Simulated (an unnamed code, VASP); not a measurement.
## Cross-check of TePtSe between VASP and the unnamed code

Wanted: the spread between two codes on one cell, functional and k mesh. Of the first pair: The structure shown is the start of the unnamed-code relaxation below; VASP solves that cell, so the two are compared at the walk's first step.

Program: the unnamed code. Level of theory: plane waves, with VASP 6.6.1 beside it; PBE. Results are calculated unless marked as measured.

## 1. The starting structure

The cell holds 3 atoms: 1 Pt, 1 Te and 1 Se. Cell: a = 3.852 Å, b = 3.852 Å, c = 28.796 Å, α = 90.0°, β = 90.0°, γ = 120.0°. As first built, before any earlier steps moved the atoms or strained the cell (in the runner's words): the Te of the upper face replaced by Se in a single layer of Te2Pt. Vacuum lies along c. The height across the vacuum is the one that the program set for its solve, not the one typed.

## 2. The unnamed code: relaxation, PBE

The unnamed code runs on its default PAW (the set named soft_2) files.

The two programs are compared at the cell with which this relaxation starts, whose forces are those of its first step.

Contents of input.yaml:

```yaml
crystal:
  lattice:
    - [3.85232524, 0.0, 0.0]
    - [-1.92616262, 3.33621152, 0.0]
    - [0.0, 0.0, 18.6005]
  atoms:
    - { symbol: Pt, position: [0.33333333, 0.66666667, 0.5] }
    - { symbol: Te, position: [0.66666667, 0.33333333, 0.43284462] }
    - { symbol: Se, position: [0.0, 0.0, 0.56715538] }
  periodic: [true, true, false]
kpoints:
  mp_grid: { grid: [8, 8, 1] }
scf:
  occupations: { method: fermi_dirac, width: 0.05 }
hamiltonian:
  xc: pbe
  pseudopotentials: { kind: paw }
output:
  forces: true
  stress: true
relax:
  f_tol: 0.02
  max_steps: 50
  cell: {}
```

Started as:

```
$ dft run input.yaml --threads 4 --pin off --max-ram 8192MiB --backend cpu --events-out ev --progress --plain --runs-dir out
```

Numbers of over 12 decimals in the logs are rounded to 6 here.

What it wrote:

```text
Warning: crystal.periodic: the lattice vector that does not repeat stood 0.000° off the slab's normal, 18.601 Å along it as the deck builds it. The run solves the slab on a vector along the normal, 28.796 Å long, with every atom where it was (on the deck's vector they left 16.10 Å outside them, and the widest stretch free of ions among them is 1.25 Å). A fractional position that the run reports is one of the run's ce [...]
crystal.periodic: the lattice vector that does not repeat stood 0.000° off the slab's normal, 18.601 Å along it as the deck builds it. The run solves the slab on a vector along the normal, 28.796 Å long, with every atom where it was (on the deck's vector they left 16.10 Å outside them, and the widest stretch free of ions among them is 1.25 Å). A fractional position that the run reports is one of the run's cell, which [...]
Engine: dft, x86_64-unknown-linux-gnu
Pseudopotentials: kind: paw
Pseudopotential: Pt, paw, valence charge 18, recommended cutoff 420 eV (normal), Pt.paw
Pseudopotential: Te, paw, valence charge 16, recommended cutoff 420 eV (normal), Te.paw
Pseudopotential: Se, paw, valence charge 16, recommended cutoff 420 eV (normal), Se.paw
Functional definition: PBE
  parameter kappa = 0.804
  parameter beta = 0.066725
  exchange = pbe_x(kappa = kappa, mu = beta*pi^2/3)
  correlation = pbe_c(beta = beta)
Crystal: 3 atoms, lattice volume = 370.097 Å³
Basis set: ecut = 420 eV, 7249 PW (Γ), exchange–correlation on 54×54×400 points (8 copies of the dense FFT grid, shifted against one another)
Bands: 30, of which v1, the nominal top of the filled ones, is band 25 counted from 1 (24 counted from 0)
Symmetry: 6 space group operations
Space group: P3m1 (ITA 156), of the structure as read, at distance tolerance 7.2e-5 Å
k-points: 10 of 64 (time reversal used)
Non-local potential: Pt, projectors of the file, l = 0: 3, l = 1: 2, l = 2: 2, l = 3: 1
Non-local potential: Te, projectors of the file, l = 0: 2, l = 1: 2, l = 2: 2, l = 3: 2
Non-local potential: Se, projectors of the file, l = 0: 2, l = 1: 2, l = 2: 3, l = 3: 1
PAW form: soft (Blöchl's): semilocal exchange-correlation on the pseudo side does not see the compensation charge
PAW one-centre angular grid: Pt, 590 points (default); XC on 64 Gauss nodes
PAW one-centre angular grid: Te, 590 points (default); XC on 64 Gauss nodes
PAW one-centre angular grid: Se, 590 points (default); XC on 64 Gauss nodes
Initial density: superposition of atomic densities (neutral atoms: chi_scale 0, normalization atom), corrected by the library's trained network
Initial wavefunctions: pseudopotential atomic-orbital guess
Functional: x = pbe(κ = 0.804, μ = 0.219515), c = pbe(β = 0.066725)
SCF iter   1: F=—  HF=-24972.894824 eV  |F-HF|=—  |Δ(HF+E_count)|=         —  Δρ=1.57e-3  dr2=1.63e-2  ethr=1.77e-3  ⟨swp⟩=14.5  Hψ=2110  notcnv=0
[...]
SCF iter   3: F=—  HF=-24973.108523 eV  |F-HF|=—  |Δ(HF+E_count)|=   2.54e-5  Δρ=2.27e-4  dr2=5.92e-4  ethr=6.67e-7  ⟨swp⟩=2.8  Hψ=453  notcnv=0
SCF iter   4: F=—  HF=-24973.108485 eV  |F-HF|=—  |Δ(HF+E_count)|=   3.80e-5  Δρ=1.03e-4  dr2=2.30e-4  ethr=6.67e-7  ⟨swp⟩=2.6  Hψ=402  notcnv=0
SCF iter   5: F=—  HF=-24973.108420 eV  |F-HF|=—  |Δ(HF+E_count)|=   6.58e-5  Δρ=3.43e-5  dr2=5.70e-6  ethr=4.60e-7  ⟨swp⟩=1.9  Hψ=361  notcnv=0
SCF iter   6: F=—  HF=-24973.108420 eV  |F-HF|=—  |Δ(HF+E_count)|=   6.62e-8  Δρ=9.15e-6  dr2=3.19e-7  ethr=1.14e-8  ⟨swp⟩=3.7  Hψ=567  notcnv=0
SCF iter   7: F=-24973.108420 eV  HF=-24973.108420 eV  |F-HF|=5.26e-9  |Δ(HF+E_count)|=   3.68e-8  Δρ=3.00e-6  dr2=4.57e-8  ethr=6.00e-10  ⟨swp⟩=6.6  Hψ=1229  notcnv=0
SCF 4 converged in 7 iterations: F = -24973.108420 eV  dr2 = 4.57e-8
relax step   4: F+E_penalty+E_count = -24973.10841962 eV  Δ(F+E_penalty+E_count) = -3.638e-3 eV  max|allowed force component| = 1.832e-2 eV/Å  Δτ_max = 0.0163 Å  P = +0.307 N/m  Ω = 375.428 Å³  energy of the carried Pulay correction = -2.389e-4 eV  fix = [c, alpha, beta]  reactions: c +0.000 N/m  (7 SCF iters, dr2 threshold 3.00e-7 eV, accepted)
[...]
relax step   5: F+E_penalty+E_count = -24973.10899423 eV  Δ(F+E_penalty+E_count) = -5.746e-4 eV  max|allowed force component| = 3.383e-2 eV/Å  Δτ_max = 0.0056 Å  P = +0.107 N/m  Ω = 377.236 Å³  energy of the carried Pulay correction = -3.192e-4 eV  fix = [c, alpha, beta]  reactions: c +0.000 N/m  (6 SCF iters, dr2 threshold 1.50e-7 eV, accepted)
[...]
relax step   6: F+E_penalty+E_count = -24973.10908561 eV  Δ(F+E_penalty+E_count) = -9.137e-5 eV  max|allowed force component| = 4.128e-3 eV/Å  Δτ_max = 0.0016 Å  P = +0.014 N/m  Ω = 377.849 Å³  energy of the carried Pulay correction = -3.463e-4 eV  fix = [c, alpha, beta]  reactions: c +0.000 N/m  (6 SCF iters, dr2 threshold 7.15e-8 eV, accepted)
[...]
relax step   7: F+E_penalty+E_count = -24973.10939101 eV  Δ(F+E_penalty+E_count) = -3.054e-4 eV  max|allowed force component| = 4.149e-3 eV/Å  Δτ_max = 0.0000 Å  P = +0.011 N/m  Ω = 377.849 Å³  fix = [c, alpha, beta]  reactions: c +0.000 N/m  stress off target by 1.14e-2 N/m on what of the cell is left free  SCF on the basis re-selected at this cell (its energy is not comparable with the rows above)  (8 SCF iters)
basis re-selected at this cell: Δ(F+E_penalty+E_count) = -3.054e-4 eV, ΔP = -0.003 N/m vs the last step (what re-selecting the basis moved, of the pressure what is left beyond the Pulay correction that the steps carried, after the strain that the cell walked since its last selection, with what the two solves' SCF thresholds leave and, on support functions, any second-order correction that the steps lacked; it is no m [...]
SCF converged after 8 iterations
Free energy (F): -24973.109391 eV
Harris-Foulkes:  -24973.109391 eV  (|F-HF|=4.87e-9)
Internal energy: -24973.109383 eV  (E = F + TS)
E sigma→0 (E₀):  -24973.109387 eV
Entropy (-TS):   -0.000008 eV (-0.003 meV/atom)
Fermi energy:    -4.743969 eV
--- Per-component energies (eV) ---
  E_band       = -1719.506928
  E_kinetic    = 935.327800
  E_local      = -106281.610067  (includes V_loc(G=0)·N_el)
  E_nonlocal   = -706.146836
  E_hartree    = 52644.370911
  E_xc         = -489.670951
  E_vxc        = -504.296253  (∫ρ·V_xc dr)
  E_paw        = -16028.608991  (= ΣΔE_a)
  E_vpaw       = -451.523062  (= ΣTr[D̂ρ^β])
  E_aug_tail   = -0.000595  (compensation charges beyond the density's cutoff)
  E_ewald      = 44953.229345
  E_smearing   = -0.000008  (= −TS)
  E_closure    = 0.000000  (closes the sum)
  Σ components = -24973.109391   (vs F -24973.109391, Δ=0.00e0)
--- Forces (eV/Å), atoms counted from 1 ---
  atom   1  Pt     0.00000000     0.00000000    -0.00414862
  atom   2  Te     0.00000000    -0.00000000     0.00047550
  atom   3  Se    -0.00000000     0.00000000     0.00367343
  max |Σ_I F_I| component: 3.02e-7 eV/Å
--- 2D stress c σ (N/m, compression-positive) ---
        0.011357       0.000000      -0.000000
        0.000000       0.011357       0.000000
       -0.000000       0.000000       0.000000
  P = ½ c Tr σ = 0.0114 N/m
--- Relaxed structure (6 steps of the walk, 6 accepted, 1 SCFs on fresh bases) ---
  F+E_penalty+E_count = -24973.10939101 eV   max|allowed force component| = 4.149e-3 eV/Å   (the final SCF, on the basis selected at the relaxed cell)
  cell:  # Å, volume = 377.8493 Å³
    - [3.892460, 1.4852859394972103e-18, 0]
    - [-1.946230, 3.370969, 0]
    - [0, 0, 28.796495]
  atoms:
    - { symbol: Pt, position: [0.333333, 0.666667, 0.324341] }
    - { symbol: Te, position: [0.666667, 0.333333, 0.275463] }
    - { symbol: Se, position: [2.2805697084690296e-18, 0, 0.369090] }
```

The job ended after 11 s (4 threads of Intel Xeon 6975P-C (Granite Rapids), shared host; peak memory 0.74 GiB).

The column dr2 measures how far the density is from self-consistency, as an energy; F and HF (Harris–Foulkes) agree once it is small.

## 3. VASP: single point, PBE, start cell, pair 1

The same cell, functional, mesh and smearing now go to VASP, with its own data sets.

Lines of VASP's logs that name or quote its potential files are left out.

Contents of INCAR:

```
SYSTEM = TePtSe
PREC = Accurate
ENCUT = 400
EDIFF = 1E-06
NELM = 120
ISMEAR = -1
SIGMA = 0.05
LREAL = .FALSE.
ALGO = Normal
GGA = PE
NBANDS = 17
LASPH = .TRUE.
LORBIT = 11
LWAVE = .FALSE.
LCHARG = .FALSE.
ISIF = 2
LDIPOL = .TRUE.
IDIPOL = 3
DIPOL = 0.5 0.5 0.323
LVHAR = .TRUE.
GGA_COMPAT = .FALSE.
EFERMI = MIDGAP
NELMDL = -8
KPAR = 2
```

Contents of POSCAR:

```
TePtSe
1.0
    3.8523250000      0.0000000000      0.0000000000
   -1.9261630000      3.3362120000      0.0000000000
    0.0000000000      0.0000000000     28.7964950000
Pt Te Se
1 1 1
Direct
    0.3333333699      0.6666665668      0.3229646525
    0.6666668897      0.3333334332      0.2795870122
    0.0000000000      0.0000000000      0.3663422927
```

Contents of KPOINTS:

```
Automatic mesh
0
Gamma
8 8 1
0 0 0
```

PAW data sets: Pt, Te and Se (PBE family, release 64).

Started as:

```
$ mpirun -np 2 vasp_std
```

What it wrote:

```text
[banner, memory and clock lines left out]
running    2 mpi-ranks, on    1 nodes
 distrk:  each k-point on    1 cores,    2 groups
 distr:  one band on    1 cores,    1 groups

 POSCAR found type information on POSCAR PtTeSe
 POSCAR found :  3 types and       3 ions
 LDA part: xc-table for (Slater+PW92), standard interpolation
 POSCAR, INCAR and KPOINTS ok, starting setup
 FFT: planning ... GRIDC
 FFT: planning ... GRID_SOFT
 FFT: planning ... GRID
 WAVECAR not read
 entering main loop
       N       E                     dE             d eps       ncg     rms          rms(c)
DAV:   1     0.157919599408E+03    0.15792E+03   -0.58009E+03   340   0.726E+02
DAV:   2     0.364753200865E+01   -0.15427E+03   -0.14542E+03   532   0.146E+02
DAV:   3    -0.140384740094E+02   -0.17686E+02   -0.17533E+02   433   0.630E+01
DAV:   4    -0.143081380407E+02   -0.26966E+00   -0.26942E+00   446   0.943E+00
DAV:   5    -0.143142236335E+02   -0.60856E-02   -0.60852E-02   516   0.131E+00
DAV:   6    -0.143142659832E+02   -0.42350E-04   -0.42349E-04   487   0.101E-01
DAV:   7    -0.143142671685E+02   -0.11853E-05   -0.11854E-05   540   0.149E-02
DAV:   8    -0.143142671778E+02   -0.93059E-08   -0.92743E-08   360   0.142E-03    0.134E+01
DAV:   9    -0.137457441751E+02    0.56852E+00   -0.39542E+00   458   0.175E+01    0.841E+00
DAV:  10    -0.136616159195E+02    0.84128E-01   -0.12282E+00   390   0.977E+00    0.316E+00
DAV:  11    -0.136031899268E+02    0.58426E-01   -0.12720E-01   442   0.340E+00    0.667E-01
DAV:  12    -0.136003740484E+02    0.28159E-02   -0.35118E-02   460   0.145E+00    0.215E-01
DAV:  13    -0.136004625322E+02   -0.88484E-04   -0.16685E-03   452   0.293E-01    0.230E-01
DAV:  14    -0.136007629982E+02   -0.30047E-03   -0.58675E-04   440   0.194E-01    0.123E-01
DAV:  15    -0.136006023973E+02    0.16060E-03   -0.54163E-04   468   0.194E-01    0.679E-02
DAV:  16    -0.136006029380E+02   -0.54068E-06   -0.84257E-05   448   0.590E-02    0.691E-02
DAV:  17    -0.136006109394E+02   -0.80014E-05   -0.12384E-05   428   0.247E-02    0.359E-02
DAV:  18    -0.136006260756E+02   -0.15136E-04   -0.10371E-05   425   0.160E-02    0.134E-02
DAV:  19    -0.136006339360E+02   -0.78604E-05   -0.91739E-07   371   0.767E-03    0.973E-03
DAV:  20    -0.136006472128E+02   -0.13277E-04   -0.10003E-06   354   0.584E-03    0.375E-03
DAV:  21    -0.136006594769E+02   -0.12264E-04   -0.10972E-06   363   0.375E-03    0.539E-03
DAV:  22    -0.136006643006E+02   -0.48237E-05   -0.61273E-07   354   0.417E-03    0.324E-03
DAV:  23    -0.136006674309E+02   -0.31303E-05   -0.22358E-07   333   0.180E-03    0.892E-04
DAV:  24    -0.136006680304E+02   -0.59947E-06   -0.27112E-08   377   0.554E-04
   1 F= -.13600668E+02 E0= -.13600666E+02  d E =-.485669E-05
```

Hardware: 2 MPI ranks of AMD EPYC 9R45 (Zen 5), shared host.

(Part 1 of 2 ends here.)

[Lines on the potential files, build, host, timing and source positions are cut from VASP's logs without a mark.]

[Logs are printed without paths, hosts, clocks, repeated set-up lines and the standing remarks that a program may print on its own settings, such as how far it seeks lower states.]

[Hosts, paths, dates, database ids (printed as entryN), source tags and the programs' standing remarks are cut or masked in the printed files.]

[VASP runs that did not converge can be left out without a line of their own.]
